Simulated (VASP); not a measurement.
# Gap, carriers and strain in KBr, part 4 of 7

Wanted: where the band edges of KBr lie, how heavy the carriers are and how strain moves the gap. The start is a computed cell from the Materials Project.

VASP 6.6.1, plane waves and PAW; the level of theory is named at each step.

So far, least gap on mesh and path (eV): step 3 (bands on a dense mesh, LDA) 3.48; step 5 (bands with spin-orbit coupling, LDA, spin-orbit coupling) 3.46.

### Step 7. Dielectric tensor, Born charges and zone-centre modes (continued)

Level of this step: LDA; plane waves and PAW (K_sv, Br) (VASP).

Transverse limit, no LO-TO splitting. The modes at Γ (shares of kinetic energy by element, %):

```
mode  frequency (cm⁻¹)  symmetry      IR  K %  Br %
   1              -0.3  acoustic  1.3e-6   32    68
   2              -0.3  acoustic  1.3e-6   32    68
   3              -0.3  acoustic  1.3e-6   32    68
   4              55.6       T1u   0.057   68    32
   5              55.6       T1u   0.057   68    32
   6              55.6       T1u   0.057   68    32
```

Displacements in mode 6 (55.6 cm⁻¹), the largest set to 1:
```
K1  -1.00  0.00  0.00
Br2  0.48  0.00  0.00
```

### Step 8. Bands on the mesh of the strain series

The unstrained gap is taken on the mesh of the strained cells, so that mesh errors cancel.

INCAR reads:

```
SYSTEM = KBr
PREC = Accurate
ENCUT = 400
EDIFF = 1E-06
NELM = 100
ISMEAR = 0
SIGMA = 0.02
LREAL = .FALSE.
ALGO = Normal
GGA = CA
NBANDS = 20
LORBIT = 11
LWAVE = .FALSE.
LCHARG = .FALSE.
KPAR = 4
ISIF = 2
```

POSCAR reads:

```
KBr
1.0
    4.0434990000      0.0000000000      0.0000000000
    0.0000000000      4.0434990000      0.0000000000
    0.0000000000      0.0000000000      4.0434990000
K Br
1 1
Direct
    0.0000000000      0.0000000000      0.0000000000
    0.5000000000      0.5000000000      0.5000000000
```

KPOINTS reads:

```
Automatic mesh
0
Gamma
8 8 8
0 0 0
```

KPOINTS_OPT reads:

```
Line mode
16
Line-mode
Reciprocal
  0.00000000   0.00000000   0.00000000 GAMMA
  0.00000000   0.50000000   0.00000000 X

  0.00000000   0.50000000   0.00000000 X
  0.50000000   0.50000000   0.00000000 M

  0.50000000   0.50000000   0.00000000 M
  0.00000000   0.00000000   0.00000000 GAMMA

  0.00000000   0.00000000   0.00000000 GAMMA
  0.50000000   0.50000000   0.50000000 R

  0.50000000   0.50000000   0.50000000 R
  0.00000000   0.50000000   0.00000000 X

  0.50000000   0.50000000   0.00000000 M
  0.50000000   0.50000000   0.50000000 R
```

The projector-augmented-wave data sets are K_sv and Br (LDA family, release 64).

Command:

```bash
$ mpirun -np 4 vasp_std
```

The log of the run:

```text
[... set-up lines as in an earlier step ...]
 entering main loop
       N       E                     dE             d eps       ncg     rms          rms(c)
DAV:   1     0.886074405004E+02    0.88607E+02   -0.56991E+03  1400   0.582E+02
DAV:   2    -0.220182239456E+01   -0.90809E+02   -0.84678E+02  1772   0.181E+02
DAV:   3    -0.674154214750E+01   -0.45397E+01   -0.45116E+01  1760   0.337E+01
DAV:   4    -0.689192404538E+01   -0.15038E+00   -0.15022E+00  2080   0.574E+00
DAV:   5    -0.689354860294E+01   -0.16246E-02   -0.16245E-02  1744   0.636E-01    0.271E+00
DAV:   6    -0.672192803560E+01    0.17162E+00   -0.93574E-02  1624   0.164E+00    0.209E+00
DAV:   7    -0.668696203060E+01    0.34966E-01   -0.43602E-02  1836   0.121E+00    0.103E+00
DAV:   8    -0.668455372578E+01    0.24083E-02   -0.89302E-03  1776   0.536E-01    0.109E-01
DAV:   9    -0.668446044876E+01    0.93277E-04   -0.36838E-04  1936   0.123E-01    0.672E-02
DAV:  10    -0.668447997150E+01   -0.19523E-04   -0.75173E-05  1620   0.587E-02    0.913E-03
DAV:  11    -0.668447992750E+01    0.43994E-07   -0.35912E-06  1812   0.959E-03
   1 F= -.66844799E+01 E0= -.66844799E+01  d E =-.251484E-44
 Start KPOINTS_OPT (optional k-point list driver)
k-point batch [1-35\96]
       N       E                     dE             ncg
DAV:   1    -0.267797971283E+04   -0.13002E+05     1400
DAV:   2    -0.589189324683E+04   -0.32139E+04     1772
DAV:   3    -0.605224708664E+04   -0.16035E+03     1840
DAV:   4    -0.605803408632E+04   -0.57870E+01     2016
DAV:   5    -0.605808219523E+04   -0.48109E-01     1784
DAV:   6    -0.605808318276E+04   -0.98753E-03     2008
DAV:   7    -0.605808318765E+04   -0.48879E-05     1740
DAV:   8    -0.605808318773E+04   -0.74413E-07     1200
[...]
k-point batch [71-96\96]
       N       E                     dE             ncg
DAV:   1     0.242146645406E+04   -0.14187E+05     1040
DAV:   2     0.235726520957E+03   -0.21857E+04     1420
DAV:   3     0.122303405522E+03   -0.11342E+03     1316
DAV:   4     0.118952930102E+03   -0.33505E+01     1556
DAV:   5     0.118930312163E+03   -0.22618E-01     1308
DAV:   6     0.118929870117E+03   -0.44205E-03     1568
DAV:   7     0.118929868426E+03   -0.16909E-05     1192
DAV:   8     0.118929868376E+03   -0.49869E-07      884
```

It took 16 s on 4 MPI ranks of Intel Xeon 6975P-C (Granite Rapids), shared host; peak memory 0.65 GiB.

OUTCAR, selected parts (step 8):

```text
   k-points           NKPTS =     35   k-points in BZ     NKDIM =     35   number of bands    NBANDS=     20

   NELECT =      16.0000    total number of electrons

 E-fermi :  -0.7340

 k-point     2 :       0.1250    0.0000    0.0000
  band No.  band energies     occupation
    ...
      4     -12.8542      2.00000
      5     -12.8351      2.00000
      6      -1.5528      2.00000
      7      -1.1921      2.00000
      8      -1.1921      2.00000
      9       2.9460      0.00000
     10       4.7724      0.00000
     11       4.9806      0.00000
     12       8.5246      0.00000
     13       8.5246      0.00000
    ...

  Total       -1.0938512     -1.0938512     -1.0938512     -0.0000000     -0.0000000      0.0000000
  in kB      -26.5092123    -26.5092123    -26.5092123     -0.0000000     -0.0000000      0.0000000
  external PRESSURE =     -26.5092123 kB  Pullay stress =       0.0000000 kB

  FREE ENERGIE OF THE ION-ELECTRON SYSTEM (eV)
  ---------------------------------------------------
  free  energy   TOTEN  =        -6.6844799275 eV

  energy  without entropy=       -6.6844799275  energy(sigma->0) =       -6.68447993

[... 11 parts as in an earlier step ...]

[... 6 further parts left out ...]
```

This step gave:

| Property | Result |
| --- | --- |
| SCF cycles | 11 |
| bands | 20 |
| irreducible k-points | 35 |
| free energy (TOTEN) | -6.684 eV |
| Fermi energy | -0.734 eV |
| pressure | -2.651 GPa |
| least gap on mesh and path | 3.481 eV |
| least direct gap on mesh and path | 3.750 eV |

Electronic bands along the path, in eV, zero at the valence-band top; v1 is the highest filled band, c1 the lowest empty one:

```
          point     v3     v2     v1    c1    c2    c3    c4
              Γ  -0.27  -0.27  -0.27  3.48  5.58  5.58  9.51
0.47 of the way  -1.21  -0.26  -0.26  4.58  5.99  6.58  9.38
              X  -2.02  -0.24  -0.24  6.15  6.89  7.35  8.71
0.47 of the way  -1.77  -0.84  -0.14  5.98  6.38  7.89  8.58
              M  -1.42  -1.42   0.00  4.90  6.23  7.85  7.85
0.47 of the way  -1.30  -1.00  -0.18  5.55  6.31  7.59  8.47
              Γ  -0.27  -0.27  -0.27  3.48  5.58  5.58  9.51
0.53 of the way  -1.11  -0.99  -0.99  6.49  7.16  7.16  7.64
              R  -1.46  -1.46  -1.46  7.10  7.10  7.10  9.19
0.47 of the way  -1.56  -0.98  -0.87  6.26  6.88  7.42  8.15
              X  -2.02  -0.24  -0.24  6.15  6.89  7.35  8.71
      jump to M  -1.42  -1.42   0.00  4.90  6.23  7.85  7.85
0.53 of the way  -1.45  -1.45  -0.90  5.88  7.38  7.38  7.93
              R  -1.46  -1.46  -1.46  7.10  7.10  7.10  9.19
```

Of the projections kept (K, Br), the largest for each band there; the rest of the weight can lie on other orbitals:

```
point       v3       v2       v1       c1      c2       c3       c4
    Γ  Br 0.99  Br 0.99  Br 0.99  Br 0.53  K 0.85   K 0.85   K 0.94
    X  Br 0.96  Br 0.99  Br 0.99   K 0.51  K 1.00  Br 0.58  Br 1.00
    M  Br 0.95  Br 0.95  Br 1.00   K 0.81  K 0.73   K 0.88   K 0.88
    Γ  Br 0.99  Br 0.99  Br 0.99  Br 0.53  K 0.85   K 0.85   K 0.94
    R  Br 0.98  Br 0.98  Br 0.98   K 0.65  K 0.65   K 0.65   K 0.73
    X  Br 0.96  Br 0.99  Br 0.99   K 0.51  K 1.00  Br 0.58  Br 1.00
```

The electronic bands as a text plot (rows in eV, shown from -2.0 to 9.5 only):

```
    9.2 | +++++++++ + +     + +++  ++++    +++++++++++++++    +++
    8.8 |      +++++ +    +++++       +++++ ++   +++++++++     +
    8.3 |           ++    +++              +      ++++        +
    7.8 |          +  ++++  +           +++               ++ +
    7.3 |     +++++          +           ++++++++++++   ++  +++++
    6.8 |    + ++++                    ++   ++++++++++++++ +   ++
    6.4 |  ++++ ++++++++++++++++     ++  +++      +++++++++   +
    5.9 | +++  +    +         +++   +   +                    +
    5.4 |+    +      +    ++++   +++   +                    +
    4.9 |    +        ++++            +                   ++
    4.4 |   +                 ++    ++
    4.0 | ++                    +
    3.5 |+                       +++
    3.0 |
    2.5 |
    2.1 |
    1.6 |
    1.1 |
    0.6 |
    0.1 |            ******                               *
   -0.3 |************      ***********                **** *
   -0.8 |  *       **       ****    ******         ***      **
   -1.3 |   **       *********          ************      *******
   -1.8 |     ********                              ******
         Γ      X      M          Γ            R        X|M     R
```

On this path the gap is indirect, 3.48 eV, with the valence top at M and the conduction bottom at Γ. The least direct gap is 3.75 eV.

### Step 9. Strained cell, atoms relaxed, strain hydrostatic -0.5 %

Strain can move atoms inside the cell where symmetry leaves them free, so a relaxation comes before the gap is read.

Edit INCAR of step 8 so:

```diff
@@ -10,3 +10,3 @@
 GGA = CA
-NBANDS = 20
+NBANDS = 14
 LORBIT = 11
@@ -15,2 +15,5 @@
 KPAR = 4
+IBRION = 2
+NSW = 30
 ISIF = 2
+EDIFFG = -0.003
```

POSCAR reads:

```
KBr
1.0
    4.0232815050      0.0000000000      0.0000000000
    0.0000000000      4.0232815050      0.0000000000
    0.0000000000      0.0000000000      4.0232815050
K Br
1 1
Direct
    0.0000000000      0.0000000000      0.0000000000
    0.5000000000      0.5000000000      0.5000000000
```

KPOINTS is that of step 8.

Command:

```bash
$ mpirun -np 4 vasp_std
```

The log of the run:

```text
[... set-up lines as in an earlier step ...]
 entering main loop
       N       E                     dE             d eps       ncg     rms          rms(c)
DAV:   1     0.892437668476E+02    0.89244E+02   -0.59879E+03   980   0.823E+02
DAV:   2    -0.168768266947E+01   -0.90931E+02   -0.84952E+02  1276   0.236E+02
DAV:   3    -0.673636469060E+01   -0.50487E+01   -0.50183E+01  1346   0.475E+01
DAV:   4    -0.690289636259E+01   -0.16653E+00   -0.16647E+00  1452   0.849E+00
DAV:   5    -0.690513962093E+01   -0.22433E-02   -0.22432E-02  1370   0.936E-01    0.278E+00
DAV:   6    -0.673653607374E+01    0.16860E+00   -0.13878E-01  1214   0.235E+00    0.211E+00
DAV:   7    -0.670210997828E+01    0.34426E-01   -0.64542E-02  1232   0.173E+00    0.105E+00
DAV:   8    -0.670004042543E+01    0.20696E-02   -0.11944E-02  1350   0.816E-01    0.122E-01
DAV:   9    -0.669994646375E+01    0.93962E-04   -0.56774E-04  1354   0.167E-01    0.616E-02
DAV:  10    -0.669997171631E+01   -0.25253E-04   -0.93985E-05  1182   0.813E-02    0.132E-02
DAV:  11    -0.669997000019E+01    0.17161E-05   -0.38756E-06  1384   0.117E-02    0.672E-03
DAV:  12    -0.669996976679E+01    0.23341E-06   -0.21349E-06  1046   0.104E-02
   1 F= -.66999698E+01 E0= -.66999698E+01  d E =-.669997E+01
 curvature:   0.00 expect dE= 0.000E+00 dE for cont linesearch  0.000E+00
 trial: gam= 0.00000 g(F)=  0.000E+00 g(S)=  0.000E+00 ort = 0.000E+00 (trialstep = 0.100E+01)
 search vector abs. value=  0.100E-09
 reached required accuracy - stopping structural energy minimisation
```

It took 5.4 s on 4 MPI ranks; peak memory 0.57 GiB.

From OUTCAR (step 9):

```text
   ENCUT  =  400.0 eV  29.40 Ry    5.42 a.u.   6.56  6.56  6.56*2*pi/ulx,y,z

   NELECT =      16.0000    total number of electrons

 E-fermi :  -0.6913

 k-point     1 :       0.0000    0.0000    0.0000
  band No.  band energies     occupation
    ...
      4     -12.7610      2.00000
      5     -12.7610      2.00000
      6      -1.1256      2.00000
      7      -1.1256      2.00000
      8      -1.1256      2.00000
      9       2.6740      0.00000
     10       4.7097      0.00000
     11       4.7097      0.00000
     12       8.6901      0.00000
     13       8.6901      0.00000
    ...

  Total       -1.0029966     -1.0029966     -1.0029966      0.0000000      0.0000000      0.0000000
  in kB      -24.6756600    -24.6756600    -24.6756600      0.0000000      0.0000000      0.0000000
  external PRESSURE =     -24.6756600 kB  Pullay stress =       0.0000000 kB

 POSITION                                       TOTAL-FORCE (eV/Angst)
 -----------------------------------------------------------------------------------
      0.00000      0.00000      0.00000         0.000000      0.000000      0.000000
      2.01164      2.01164      2.01164         0.000000      0.000000      0.000000
 -----------------------------------------------------------------------------------
    total drift:                               -0.000000      0.000000      0.000000

  FREE ENERGIE OF THE ION-ELECTRON SYSTEM (eV)
  ---------------------------------------------------
  free  energy   TOTEN  =        -6.6999697668 eV

  energy  without entropy=       -6.6999697668  energy(sigma->0) =       -6.69996977

[... 6 parts as in an earlier step ...]

[... 11 further parts left out ...]
```

CONTCAR:

```
KBr
   1.00000000000000
     4.0232815049999999    0.0000000000000000    0.0000000000000000
     0.0000000000000000    4.0232815049999999    0.0000000000000000
     0.0000000000000000    0.0000000000000000    4.0232815049999999
  K               Br
     1     1
Direct
     0.0000000000000000    0.0000000000000000    0.0000000000000000
     0.5000000000000000    0.5000000000000000    0.5000000000000000
```

The forces vanish from the start, and no atom moves.

This step gave:

```
SCF cycles                     : 12
bands                          : 14
free energy (TOTEN)            : -6.700 eV
Fermi energy                   : -0.6913 eV
pressure                       : -2.468 GPa
gap on the k-mesh              : 3.526 eV
least direct gap on the k-mesh : 3.800 eV
```

### Step 10. Bands of the strained cell, strain hydrostatic -0.5 %

The gap is read at the strained, relaxed geometry.

Edit INCAR of step 9 so:

```diff
@@ -10,3 +10,3 @@
 GGA = CA
-NBANDS = 14
+NBANDS = 20
 LORBIT = 11
@@ -15,5 +15,2 @@
 KPAR = 4
-IBRION = 2
-NSW = 30
 ISIF = 2
-EDIFFG = -0.003
```

POSCAR is that of step 9.

KPOINTS is that of step 9.

KPOINTS_OPT is that of step 8.

Command:

```bash
$ mpirun -np 4 vasp_std
```

The log of the run:

```text
[... set-up lines as in an earlier step ...]
 entering main loop
       N       E                     dE             d eps       ncg     rms          rms(c)
DAV:   1     0.864589576059E+02    0.86459E+02   -0.57345E+03  1400   0.583E+02
DAV:   2    -0.216050446658E+01   -0.88619E+02   -0.83281E+02  1756   0.183E+02
DAV:   3    -0.675412802889E+01   -0.45936E+01   -0.45641E+01  1828   0.339E+01
DAV:   4    -0.690398681580E+01   -0.14986E+00   -0.14975E+00  2032   0.568E+00
DAV:   5    -0.690517493819E+01   -0.11881E-02   -0.11881E-02  1828   0.548E-01    0.277E+00
DAV:   6    -0.673666253976E+01    0.16851E+00   -0.90811E-02  1636   0.164E+00    0.215E+00
DAV:   7    -0.670234219524E+01    0.34320E-01   -0.43284E-02  1840   0.121E+00    0.105E+00
DAV:   8    -0.670004382869E+01    0.22984E-02   -0.88439E-03  1776   0.541E-01    0.110E-01
DAV:   9    -0.669995324917E+01    0.90580E-04   -0.35398E-04  1960   0.122E-01    0.650E-02
DAV:  10    -0.669996964172E+01   -0.16393E-04   -0.70308E-05  1628   0.572E-02    0.818E-03
DAV:  11    -0.669996970191E+01   -0.60194E-07   -0.36895E-06  1840   0.958E-03
   1 F= -.66999697E+01 E0= -.66999697E+01  d E =-.312166E-25
 Start KPOINTS_OPT (optional k-point list driver)
k-point batch [1-35\96]
       N       E                     dE             ncg
DAV:   1    -0.269194138515E+04   -0.12966E+05     1400
DAV:   2    -0.584843802155E+04   -0.31565E+04     1812
DAV:   3    -0.600965533472E+04   -0.16122E+03     1784
DAV:   4    -0.601533699073E+04   -0.56817E+01     2056
DAV:   5    -0.601538262873E+04   -0.45638E-01     1764
DAV:   6    -0.601538357616E+04   -0.94743E-03     2032
DAV:   7    -0.601538358067E+04   -0.45106E-05     1724
DAV:   8    -0.601538358073E+04   -0.61110E-07     1172
[...]
k-point batch [71-96\96]
       N       E                     dE             ncg
DAV:   1     0.227411194341E+04   -0.14291E+05     1040
DAV:   2     0.116669299363E+03   -0.21574E+04     1400
DAV:   3     0.129629422585E+02   -0.10371E+03     1348
DAV:   4     0.949794382114E+01   -0.34650E+01     1548
DAV:   5     0.946915354681E+01   -0.28790E-01     1312
DAV:   6     0.946863623673E+01   -0.51731E-03     1552
DAV:   7     0.946863402137E+01   -0.22154E-05     1232
DAV:   8     0.946863397374E+01   -0.47627E-07      892
```

The job ended after 14 s (4 MPI ranks; peak memory 0.64 GiB; 54 s of CPU time).

Parts of OUTCAR (step 10):

```text
   NELECT =      16.0000    total number of electrons

 E-fermi :  -0.7110

 k-point     1 :       0.0000    0.0000    0.0000
  band No.  band energies     occupation
    ...
      4     -12.7602      2.00000
      5     -12.7602      2.00000
      6      -1.1252      2.00000
      7      -1.1252      2.00000
      8      -1.1252      2.00000
      9       2.6739      0.00000
     10       4.7097      0.00000
     11       4.7097      0.00000
     12       8.6904      0.00000
     13       8.6904      0.00000
    ...

  Total       -1.0135349     -1.0135349     -1.0135349     -0.0000000     -0.0000000      0.0000000
  in kB      -24.9349220    -24.9349220    -24.9349220     -0.0000000     -0.0000000      0.0000000
  external PRESSURE =     -24.9349220 kB  Pullay stress =       0.0000000 kB

  FREE ENERGIE OF THE ION-ELECTRON SYSTEM (eV)
  ---------------------------------------------------
  free  energy   TOTEN  =        -6.6999697019 eV

  energy  without entropy=       -6.6999697019  energy(sigma->0) =       -6.69996970

[... 10 parts as in an earlier step ...]

[... 8 further parts left out ...]
```

This step gave:

```
SCF cycles                        : 11
bands                             : 20
Fermi energy                      : -0.711 eV
pressure                          : -2.493 GPa
least gap on mesh and path        : 3.525 eV
least direct gap on mesh and path : 3.799 eV
```

Electronic bands along the path, in eV, zero at the valence-band top; v1 is the highest filled band, c1 the lowest empty one:

```
          point     v3     v2     v1    c1    c2    c3    c4
              Γ  -0.27  -0.27  -0.27  3.53  5.56  5.56  9.54
0.47 of the way  -1.24  -0.26  -0.26  4.64  5.97  6.59  9.41
              X  -2.07  -0.25  -0.25  6.21  6.89  7.44  8.71
0.53 of the way  -1.75  -0.98  -0.12  5.77  6.40  8.17  8.43
              M  -1.45  -1.45   0.00  4.91  6.25  7.86  7.86
0.53 of the way  -1.23  -0.90  -0.21  5.36  6.31  7.22  8.66
              Γ  -0.27  -0.27  -0.27  3.53  5.56  5.56  9.54
0.53 of the way  -1.14  -1.01  -1.01  6.56  7.18  7.18  7.66
              R  -1.50  -1.50  -1.50  7.14  7.14  7.14  9.26
0.53 of the way  -1.66  -0.88  -0.76  6.35  6.87  7.28  8.28
              X  -2.07  -0.25  -0.25  6.21  6.89  7.44  8.71
      jump to M  -1.45  -1.45   0.00  4.91  6.25  7.86  7.86
0.47 of the way  -1.47  -1.47  -0.77  5.68  7.48  7.48  7.66
              R  -1.50  -1.50  -1.50  7.14  7.14  7.14  9.26
```

Of the projections kept (K, Br), the largest for each band there; the rest of the weight can lie on other orbitals:

```
point       v3       v2       v1       c1      c2       c3       c4
    Γ  Br 0.99  Br 0.99  Br 0.99  Br 0.53  K 0.84   K 0.84   K 0.94
    X  Br 0.96  Br 0.99  Br 0.99   K 0.51  K 1.00  Br 0.57  Br 1.00
    M  Br 0.95  Br 0.95  Br 1.00   K 0.81  K 0.72   K 0.88   K 0.88
    Γ  Br 0.98  Br 0.99  Br 0.99  Br 0.53  K 0.84   K 0.84   K 0.94
    R  Br 0.98  Br 0.98  Br 0.98   K 0.65  K 0.65   K 0.65   K 0.73
    X  Br 0.96  Br 0.99  Br 0.99   K 0.51  K 1.00  Br 0.57  Br 1.00
```

The electronic bands as a text plot (rows in eV, shown from -2.1 to 9.5 only):

```
    9.3 | +++++++++ + +     + ++++ ++++    +++++++++++++++    +++
    8.8 |      +++++ +    +++++       +++++ +    + +++++++     +
    8.3 |           ++    +++              +      ++++        +
    7.8 |          +  +++++ +           +++               ++ +
    7.4 |     +++++          +           ++++++++++++   ++  +++++
    6.9 |    + ++++                    ++   ++++++++++++++ +   ++
    6.4 |   +++ ++++++++++++++++     ++ ++++      +++++++++   +
    5.9 | +++  +    +         +++   +  +                     +
    5.4 |++   +      +    ++++   +++  +                     +
    4.9 |    +        ++++    +      +                    ++
    4.5 |   +                  +    +
    4.0 | ++                    +
    3.5 |+                       +++
    3.0 |
    2.5 |
    2.0 |
    1.6 |
    1.1 |
    0.6 |
    0.1 |           ********                              *
   -0.4 |***********        **********                **** **
   -0.9 |  *       **       ****    ******         ***       *
   -1.3 |   **       *********           ***********      *******
   -1.8 |     ********                              ******
         Γ      X      M          Γ            R        X|M     R
```

On this path the gap is indirect, 3.53 eV, with the valence top at M and the conduction bottom at Γ. The least direct gap is 3.80 eV.

(Continued in part 5 of 7.)

[Lines on the potential files, build, host, timing and source positions are cut from VASP's logs without a mark.]

[Logs are printed without paths, hosts, clocks, repeated set-up lines and the standing remarks that a program may print on its own settings, such as how far it seeks lower states.]

[Hosts, paths, dates, database ids (printed as entryN), source tags and the programs' standing remarks are cut or masked in the printed files.]

[In band tables of VASP the shares of atoms and orbitals are scaled to a sum of 1 inside the atoms' spheres.]
